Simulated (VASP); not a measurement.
# TlSn in VASP: convergence with SIGMA

Aim: find how far SIGMA must go before the results for TlSn settle, at PBEsol. This setting moves, with any that are tied to it; all else stays.

All numbers are computed with VASP 6.6.1; they aren't measurements. Logs are shortened: lines on timing, memory, paths and dates and some standing lists are left out, and cuts for length are marked.

## 1. The slab as given

The cell holds a slab with vacuum, 6 atoms: a = 3.615 Å, b = 3.615 Å, c = 25.938 Å, α = 90.00°, β = 90.00°, γ = 90.00°.

## 2. With SIGMA 0.3 eV

Input file INCAR:

```
PREC     = Accurate       # precision mode
ENCUT    = 520            # plane-wave cutoff, eV
EDIFF    = 1E-7           # SCF threshold, eV
ISMEAR   = 0              # smearing method
SIGMA    = 0.3            # smearing width, eV
LREAL    = False          # projectors in reciprocal space
LASPH    = True           # aspherical terms in the spheres
NELM     = 60             # most SCF steps
ALGO     = Fast           # electronic algorithm
ISIF     = 2              # what is computed and relaxed
LWAVE    = False          # write WAVECAR
LCHARG   = False          # write CHGCAR
GGA      = PS             # functional
```

Input file KPOINTS:

```
Automatic mesh
0
Gamma
  7 7 1
```

Input file POSCAR:

```
TlSn
1.0
    3.6147298654      0.0000000000      0.0000000000
    0.0000000000      3.6147298654      0.0000000000
    0.0000000000      0.0000000000     25.9375000000
Sn Tl
3 3
Direct
    0.5000000000      0.5000000000      0.2891566265
    0.5000000000      0.5000000000      0.4578313253
    0.5000000000      0.5000000000      0.6265060241
    0.0000000000      0.0000000000      0.3734939759
    0.0000000000      0.0000000000      0.5421686747
    0.0000000000      0.0000000000      0.7108433735
```

Potentials or basis: VASP PAW PBE potentials, release 64 (Sn_d, Tl_d).

Run with:

```console
> cat potpaw_PBE.64/Sn_d/POTCAR potpaw_PBE.64/Tl_d/POTCAR > POTCAR
> mpirun -np 1 vasp_std > vasp.out
```

OUTCAR:

```text
PREC = Accurate
   ENCUT = 520
   EDIFF = 1E-7
   ISMEAR = 0
   LREAL = False
   LASPH = True
   NELM = 60
   ISIF = 2
   GGA = PS

 Found     10 irreducible k-points:

 Following reciprocal coordinates:
            Coordinates               Weight
  0.000000  0.000000  0.000000      1.000000
  0.142857  0.000000  0.000000      4.000000
  0.285714  0.000000  0.000000      4.000000
  0.428571  0.000000  0.000000      4.000000
  0.142857  0.142857  0.000000      4.000000
  0.285714  0.142857  0.000000      8.000000
   k-points           NKPTS =     10   k-points in BZ     NKDIM =     10   number of bands    NBANDS=     48
   number of dos      NEDOS =    301   number of ions     NIONS =      6
   total plane-waves  NPLWV = 153664
   dimension x,y,z NGX =    28 NGY =   28 NGZ =  196
   dimension x,y,z NGXF=    56 NGYF=   56 NGZF=  392
   ions per type =               3   3
   NGX,Y,Z   is equivalent  to a cutoff of  12.88, 12.88, 12.56 a.u.
   NGXF,Y,Z  is equivalent  to a cutoff of  25.76, 25.76, 25.13 a.u.
 SYSTEM =  unknown system
   PREC   = accura    normal or accurate (medium, high low for compatibility)
   ISTART =      0    job   : 0-new  1-cont  2-samecut
   ICHARG =      2    charge: 1-file 2-atom 10-const
   ISPIN  =      1    spin polarized calculation?
   LNONCOLLINEAR =      F non collinear calculations
   LSORBIT =      F    spin-orbit coupling
   LASPH  =      T    aspherical Exc in radial PAW
   ENCUT  =  520.0 eV  38.22 Ry    6.18 a.u.   6.72  6.72 48.23*2*pi/ulx,y,z
   NELM   =     60;   NELMIN=  2; NELMDL= -5     # of ELM steps
   EDIFF  = 0.1E-06   stopping-criterion for ELM
   LREAL  =      F    real-space projection
   EDIFFG = 0.1E-05   stopping-criterion for IOM
   NSW    =      0    number of steps for IOM
   IBRION =     -1    ionic relax: 0-MD 1-quasi-New 2-CG
[... 40 lines left out ...]
  ext. energy  EPLUGINS =         0.00000000
  ---------------------------------------------------
  free energy    TOTEN  =       -19.57847680 eV

  energy without entropy =      -19.41382068  energy(sigma->0) =      -19.49614874

 E-fermi :   1.4942     XC(G=0):  -5.8469

 val. band max:        1.4743911055   @ k =   0.4286   0.2857   0.0000
 cond. band min:       1.6200987719   @ k =   0.1429   0.1429   0.0000
 fundamental gap:      0.1457076664
 Fermi energy:         1.4942070778

 k-point     1 :       0.0000    0.0000    0.0000
  band No.  band energies     occupation
      1     -20.0193      2.00000
      2     -19.9911      2.00000
      3     -19.9846      2.00000
      4     -19.9845      2.00000
      5     -19.9633      2.00000
      6     -19.9633      2.00000
[... 295 lines left out ...]
     47       5.0186      0.00000
     48       5.3917      0.00000

 [... further k-points ...]

------------------------ aborting loop because EDIFF is reached ----------------------------------------

  FORCE on cell =-STRESS in cart. coord.  units (eV):
  Direction    XX          YY          ZZ          XY          YZ          ZX
  --------------------------------------------------------------------------------------
  -------------------------------------------------------------------------------------
  Total       -4.1710378     -4.1710378     -0.3920862      0.0000000      0.0000000      0.0000000
  in kB      -19.7185466    -19.7185466     -1.8535844      0.0000000      0.0000000      0.0000000
  external PRESSURE =     -13.7635592 kB  Pullay stress =       0.0000000 kB

 VOLUME and BASIS-vectors are now :
 -----------------------------------------------------------------------------
  energy-cutoff  :      520.00
  volume of cell :      338.91
      direct lattice vectors                 reciprocal lattice vectors
     3.614729865  0.000000000  0.000000000     0.276645846  0.000000000  0.000000000
     0.000000000  3.614729865  0.000000000     0.000000000  0.276645846  0.000000000
     0.000000000  0.000000000 25.937500000     0.000000000  0.000000000  0.038554217

 POSITION                                       TOTAL-FORCE (eV/Angst)
 -----------------------------------------------------------------------------------
      1.80736      1.80736      7.50000         0.000000      0.000000      0.130956
      1.80736      1.80736     11.87500         0.000000     -0.000000     -0.019479
      1.80736      1.80736     16.25000         0.000000     -0.000000     -0.071971
      0.00000      0.00000      9.68750         0.000000      0.000000     -0.090133
      0.00000      0.00000     14.06250         0.000000      0.000000     -0.012769
      0.00000      0.00000     18.43750         0.000000      0.000000      0.063396
 -----------------------------------------------------------------------------------
    total drift:                                0.000000      0.000000     -0.000117

  FREE ENERGIE OF THE ION-ELECTRON SYSTEM (eV)
  ---------------------------------------------------
  free  energy   TOTEN  =       -19.5784768035 eV

  energy  without entropy=      -19.4138206817  energy(sigma->0) =      -19.49614874
```

OSZICAR:

```text
N       E                     dE             d eps       ncg     rms          rms(c)
DAV:   1     0.738367732090E+03    0.73837E+03   -0.39265E+04  1056   0.177E+03
DAV:   2     0.728773285533E+02   -0.66549E+03   -0.64702E+03   976   0.491E+02
DAV:   3    -0.154000680628E+02   -0.88277E+02   -0.86217E+02  1088   0.167E+02
DAV:   4    -0.197227454955E+02   -0.43227E+01   -0.42955E+01  1136   0.369E+01
[... 16 lines left out ...]
RMM:  21    -0.195784735761E+02   -0.58607E-05   -0.32073E-07   757   0.240E-03    0.213E-04
RMM:  22    -0.195784760193E+02   -0.24432E-05   -0.13639E-07   680   0.163E-03    0.190E-04
RMM:  23    -0.195784766395E+02   -0.62021E-06   -0.55804E-08   664   0.133E-03    0.618E-05
RMM:  24    -0.195784767651E+02   -0.12557E-06   -0.23714E-08   613   0.964E-04    0.533E-05
RMM:  25    -0.195784768035E+02   -0.38368E-07   -0.15260E-08   608   0.800E-04
   1 F= -.19578477E+02 E0= -.19496149E+02  d E =-.164656E+00
```

stdout:

```text
POSCAR found type information on POSCAR SnTl
 POSCAR found :  2 types and       6 ions
 scaLAPACK will be used
 -----------------------------------------------------------------------------
|                                                                             |
|                                                                             |
|     You enforced a specific xc type in the INCAR file but a different       |
|     I HOPE YOU KNOW WHAT YOU ARE DOING!                                     |
|                                                                             |
 -----------------------------------------------------------------------------

 LDA part: xc-table for (Slater+PW92), standard interpolation
 POSCAR, INCAR and KPOINTS ok, starting setup
 FFT: planning ... GRIDC
 FFT: planning ... GRID_SOFT
 FFT: planning ... GRID
 WAVECAR not read
 entering main loop
 num prob  num prob RMM:  22    -0.195784760193E+02   -0.24432E-05   -0.13639E-07   680   0.163E-03    0.190E-04
 num prob  num prob  num prob  num prob RMM:  24    -0.195784767651E+02   -0.12557E-06   -0.23714E-08   613   0.964E-04    0.533E-05
```

Wall time 2.8 min (1 thread of Intel Xeon 6975P-C (Granite Rapids), shared host); peak memory 0.46 GiB.

What came out:

- Free energy: -19.5785 eV
- Largest force: 0.131 eV/Å
- Band gap on the k mesh: none (metal or under the smearing width)

## 3. With SIGMA 0.2 eV

INCAR: that of step 2 with these lines changed.

```diff
@@ -4,3 +4,3 @@
 ISMEAR   = 0              # smearing method
-SIGMA    = 0.3            # smearing width, eV
+SIGMA    = 0.2            # smearing width, eV
 LREAL    = False          # projectors in reciprocal space
```

KPOINTS is that of step 2.

POSCAR is that of step 2.

Potentials or basis: VASP PAW PBE potentials, release 64 (Sn_d, Tl_d).

Run with:

```console
> cat potpaw_PBE.64/Sn_d/POTCAR potpaw_PBE.64/Tl_d/POTCAR > POTCAR
> mpirun -np 1 vasp_std > vasp.out
```

It took 2.7 min on 1 thread of Intel Xeon 6975P-C (Granite Rapids), shared host; peak memory 0.45 GiB.

What came out:

```yaml
Free_energy: -19.5337 eV
Largest_force: 0.102 eV/Å
Band_gap_on_the_k_mesh: none (metal or under the smearing width)
```

## 4. With SIGMA 0.15 eV

INCAR: that of step 3 with these lines changed.

```diff
@@ -4,3 +4,3 @@
 ISMEAR   = 0              # smearing method
-SIGMA    = 0.2            # smearing width, eV
+SIGMA    = 0.15           # smearing width, eV
 LREAL    = False          # projectors in reciprocal space
```

KPOINTS is that of step 3.

POSCAR is that of step 3.

Run with:

```console
> cat potpaw_PBE.64/Sn_d/POTCAR potpaw_PBE.64/Tl_d/POTCAR > POTCAR
> mpirun -np 1 vasp_std > vasp.out
```

It took 2.7 min on 1 thread of Intel Xeon 6975P-C (Granite Rapids), shared host; peak memory 0.45 GiB.

Results:

| Item | Value |
| --- | --- |
| Free energy | -19.5189 eV |
| Largest force | 0.113 eV/Å |
| Band gap on the k mesh | none (metal or under the smearing width) |

## 5. With SIGMA 0.1 eV

INCAR: that of step 4 with these lines changed.

```diff
@@ -4,3 +4,3 @@
 ISMEAR   = 0              # smearing method
-SIGMA    = 0.15           # smearing width, eV
+SIGMA    = 0.1            # smearing width, eV
 LREAL    = False          # projectors in reciprocal space
```

KPOINTS is that of step 4.

POSCAR is that of step 4.

Run with:

```console
> cat potpaw_PBE.64/Sn_d/POTCAR potpaw_PBE.64/Tl_d/POTCAR > POTCAR
> mpirun -np 1 vasp_std > vasp.out
```

Wall time 2.8 min (1 thread of Intel Xeon 6975P-C (Granite Rapids), shared host); peak memory 0.46 GiB.

Results:

* Free energy: -19.5088 eV
* Largest force: 0.126 eV/Å
* Band gap on the k mesh: none (metal or under the smearing width)

## 6. With SIGMA 0.05 eV

INCAR: that of step 5 with these lines changed.

```diff
@@ -4,3 +4,3 @@
 ISMEAR   = 0              # smearing method
-SIGMA    = 0.1            # smearing width, eV
+SIGMA    = 0.05           # smearing width, eV
 LREAL    = False          # projectors in reciprocal space
```

KPOINTS is that of step 5.

POSCAR is that of step 5.

Potentials or basis: VASP PAW PBE potentials, release 64 (Sn_d, Tl_d).

Run with:

```console
> cat potpaw_PBE.64/Sn_d/POTCAR potpaw_PBE.64/Tl_d/POTCAR > POTCAR
> mpirun -np 1 vasp_std > vasp.out
```

It took 2.6 min on 1 thread of Intel Xeon 6975P-C (Granite Rapids), shared host; peak memory 0.45 GiB.

What came out:

```
Free energy            : -19.5020 eV
Largest force          : 0.130 eV/Å
Band gap on the k mesh : none (metal or under the smearing width)
```

## 7. With SIGMA 0.02 eV

INCAR: that of step 6 with these lines changed.

```diff
@@ -4,3 +4,3 @@
 ISMEAR   = 0              # smearing method
-SIGMA    = 0.05           # smearing width, eV
+SIGMA    = 0.02           # smearing width, eV
 LREAL    = False          # projectors in reciprocal space
```

KPOINTS is that of step 6.

POSCAR is that of step 6.

Run with:

```console
> cat potpaw_PBE.64/Sn_d/POTCAR potpaw_PBE.64/Tl_d/POTCAR > POTCAR
> mpirun -np 1 vasp_std > vasp.out
```

It took 2.9 min on 1 thread of Intel Xeon 6975P-C (Granite Rapids), shared host; peak memory 0.46 GiB.

What came out:

- Free energy: -19.4990 eV
- Largest force: 0.142 eV/Å
- Band gap on the k mesh: none (metal or under the smearing width)

## 8. With SIGMA 0.01 eV

INCAR: that of step 7 with these lines changed.

```diff
@@ -4,3 +4,3 @@
 ISMEAR   = 0              # smearing method
-SIGMA    = 0.02           # smearing width, eV
+SIGMA    = 0.01           # smearing width, eV
 LREAL    = False          # projectors in reciprocal space
```

KPOINTS is that of step 7.

POSCAR is that of step 7.

Run with:

```console
> cat potpaw_PBE.64/Sn_d/POTCAR potpaw_PBE.64/Tl_d/POTCAR > POTCAR
> mpirun -np 1 vasp_std > vasp.out
```

Run time: 2.8 min. Hardware: 1 thread of Intel Xeon 6975P-C (Granite Rapids), shared host; peak memory 0.46 GiB.

Results (log left out):

```
Free energy            : -19.4981 eV
Largest force          : 0.143 eV/Å
Band gap on the k mesh : none (metal or under the smearing width)
```

## 9. Result

```
  SIGMA  energy less the tightest run, at zero smearing (meV/atom)  largest force (eV/Å)  SCF cycles  CPU time (s)  peak memory (GiB)
 0.3 eV                                                       0.24                 0.131          25           170               0.46
 0.2 eV                                                      -0.26                 0.102          25           160               0.45
0.15 eV                                                      -0.47                 0.113          25           160               0.45
 0.1 eV                                                      -0.53                 0.126          25           170               0.46
0.05 eV                                                      -0.26                 0.130          25           150               0.45
0.02 eV                                                      -0.07                 0.142          25           170               0.46
0.01 eV                                                       0.00                 0.143          25           170               0.46
```

Against the tightest run, the energy stays within 1 meV/atom from 0.3 eV on; the largest force stays within 0.005 eV/Å from 0.02 eV on. Narrower smearing needs a denser k mesh, so at a fixed mesh the narrowest width isn't the most accurate. The tightest run that finished is the yardstick and may itself not be fully converged.

Caveats: the PAW data sets were made with another functional, which shifts forces and pressure a little.
